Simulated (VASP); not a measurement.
# Al2O3: NMR shieldings, part 8 of 8

Aim: NMR shielding tensors and field gradients of Al2O3. The cell has space group Cmc2_1, a computed entry that need not be the common form of this compound. The start is a computed cell from the Materials Project.

VASP 6.6.1, plane waves and PAW; the level of theory is named at each step.

So far. Step 3 (Ground state): The cell has a gap of 4.17 eV on this mesh. Step 5 (Cell strained): Against the first shielding run the largest change is +0.7 ppm, on Al4.

## (6) One more run (continued)

Level of this step: chemical shifts by linear response (GIPAW), LDA; plane waves and PAW (Al, O) (VASP).

OUTCAR, selected parts (step 6):

```text
   NELECT =      48.0000    total number of electrons

  ORBITAL MAGNETIC SUSCEPTIBILITY, excluding core contribution
 -------------------------------------------------------------
  Approximate magnetic susceptibility, pGv (10^-6 cm^3/mole)
     1        -66.112106          0.000000          0.000000
     2          0.000000        -66.095074          0.000000
     3          0.000000          0.000000        -65.740098
 -------------------------------------------------------------
  Approximate magnetic susceptibility, vGv (10^-6 cm^3/mole)
     1        -65.383100          0.000000          0.000000
     2          0.000000        -64.313646          0.000000
     3          0.000000          0.000000        -64.127914

  BDIR labels direction of applied magnetic field (i.e. B0)
  For BDIR==1, B0 along x-axis, etc.
  Induced field listed along cartesian directions for each BDIR
 ------------------------------------------------------------------------------------------
                 EXCLUDING G=0 CONTRIBUTION              INCLUDING G=0 CONTRIBUTION
 ------------------------------------------------------------------------------------------
  ion  BDIR            X           Y           Z                X           Y           Z
          (   iso_shield        span        skew ) (   iso_shield        span        skew )
 ------------------------------------------------------------------------------------------
    1     1     529.7754    -11.7609    -12.8482         538.1150    -11.7609    -12.8482
          2      -3.5447    467.9721      6.0341          -3.5447    476.3099      6.0341
          3     -10.5038      6.2857    478.4788         -10.5038      6.2857    486.7789
          (     492.0754     68.4421      0.6308 ) (     500.4013     68.4476      0.6315 )

    2     1     529.7754     11.7609     12.8482         538.1150     11.7609     12.8482
          2       3.5447    467.9721      6.0341           3.5447    476.3099      6.0341
          3      10.5038      6.2857    478.4788          10.5038      6.2857    486.7789
          (     492.0754     68.4421      0.6308 ) (     500.4013     68.4476      0.6315 )

    3     1     529.7754     11.7609    -12.8482         538.1150     11.7609    -12.8482
          2       3.5447    467.9721     -6.0341           3.5447    476.3099     -6.0341
          3     -10.5038     -6.2857    478.4788         -10.5038     -6.2857    486.7789
          (     492.0754     68.4421      0.6308 ) (     500.4013     68.4476      0.6315 )

    4     1     529.7754    -11.7609     12.8482         538.1150    -11.7609     12.8482
          2      -3.5447    467.9721     -6.0341          -3.5447    476.3099     -6.0341
          3      10.5038     -6.2857    478.4788          10.5038     -6.2857    486.7789
          (     492.0754     68.4421      0.6308 ) (     500.4013     68.4476      0.6315 )

    5     1     232.5605      0.0000      0.0000         240.9001      0.0000      0.0000
          2       0.0000    184.5330      2.7871           0.0000    192.8708      2.7871
          3       0.0000      2.3083    193.3406           0.0000      2.3083    201.6407
          (     203.4780     48.7114      0.5822 ) (     211.8039     48.7157      0.5836 )

    6     1     191.7007     13.4589     -3.1651         200.0403     13.4589     -3.1651
          2      10.8527    202.8645      0.3509          10.8527    211.2023      0.3509
          3      -3.6841      0.4710    206.3759          -3.6841      0.4710    214.6760
          (     200.3137     27.6836     -0.6476 ) (     208.6395     27.6797     -0.6454 )

    7     1     191.7007    -13.4589      3.1651         200.0403    -13.4589      3.1651
          2     -10.8527    202.8645      0.3509         -10.8527    211.2023      0.3509
          3       3.6841      0.4710    206.3759           3.6841      0.4710    214.6760
          (     200.3137     27.6836     -0.6476 ) (     208.6395     27.6797     -0.6454 )

    8     1     191.7007    -13.4589     -3.1651         200.0403    -13.4589     -3.1651
          2     -10.8527    202.8645     -0.3509         -10.8527    211.2023     -0.3509
          3      -3.6841     -0.4710    206.3759          -3.6841     -0.4710    214.6760
          (     200.3137     27.6836     -0.6476 ) (     208.6395     27.6797     -0.6454 )

    9     1     191.7007     13.4589      3.1651         200.0403     13.4589      3.1651
          2      10.8527    202.8645     -0.3509          10.8527    211.2023     -0.3509
          3       3.6841     -0.4710    206.3759           3.6841     -0.4710    214.6760
          (     200.3137     27.6836     -0.6476 ) (     208.6395     27.6797     -0.6454 )

   10     1     232.5605      0.0000      0.0000         240.9001      0.0000      0.0000
          2       0.0000    184.5330     -2.7871           0.0000    192.8708     -2.7871
          3       0.0000     -2.3083    193.3406           0.0000     -2.3083    201.6407
          (     203.4780     48.7114      0.5822 ) (     211.8039     48.7157      0.5836 )
 ------------------------------------------------------------------------------------------

[... 14 parts as in an earlier step ...]

[... 1 further part left out ...]
```

Convergence was reached, but on settings outside the sound range, so the numbers are no properties of the crystal.

Energy and pressure equal those of the sound run on this cell, within 0.05 meV an atom and 0.01 GPa.

The fault in the input: step in k far too long (DQ = 0.1). 

## (7) What came out

| Property | Result |
| --- | --- |
| Al, isotropic shielding | 472.8 ppm |
| O, isotropic shielding | 210.8, 223.9 ppm |

What this shows: At LDA, in the first shielding run, the isotropic shieldings are Al 472.8 ppm; O 210.8, 223.9 ppm. In the first shielding run the widest tensor is that of Al1, with a span (largest less smallest principal value) of 76.6 ppm. The largest field gradient of that run is Vzz = -51.2 V/Å² at O6. Shifts were not obtained, since a shift is the shielding of a reference compound, computed alike, less these values; differences between sites of one element need no reference, and the more shielded site has the lower shift. The G = 0 term is the part set by the sample's shape, taken here for a sphere. No finer mesh was run, so convergence in it isn't shown. VASP's guide advises NLSPLINE for shieldings, which this input doesn't set; the effect wasn't tested. The cell has space group Cmc2_1, a computed entry that need not be the common form of this compound. Not tabulated here, as repeats of values shown or as unfit to read for their mesh, reference level or band range: gaps (relaxation). The run with step in k far too long isn't used: the finite step in k is no longer a derivative.

Measured cost of this study's runs, whether or not they are used above (VASP, LDA, Al2O3, 10 atoms), all on 4 MPI ranks of AMD EPYC 7R43 (Zen 3), shared host:

| run | k-mesh | cutoff | runs | wall time |
| --- | --- | --- | --- | --- |
| relaxation of atoms | 4×4×4 | 520 eV | 1 | 2.5 min |
| SCF | 5×5×5 | 520 eV | 1 | 34 s |
| NMR shieldings and field gradients | 4×4×4 | 560 eV | 2 | 19 to 31 min each |
| NMR shieldings and field gradients (altered settings) | 4×4×4 | 560 eV | 1 | 17 min |

[Lines on the potential files, build, host, timing and source positions are cut from VASP's logs without a mark.]

[Logs are printed without paths, hosts, clocks, repeated set-up lines and the standing remarks that a program may print on its own settings, such as how far it seeks lower states.]

[Hosts, paths, dates, database ids (printed as entryN), source tags and the programs' standing remarks are cut or masked in the printed files.]
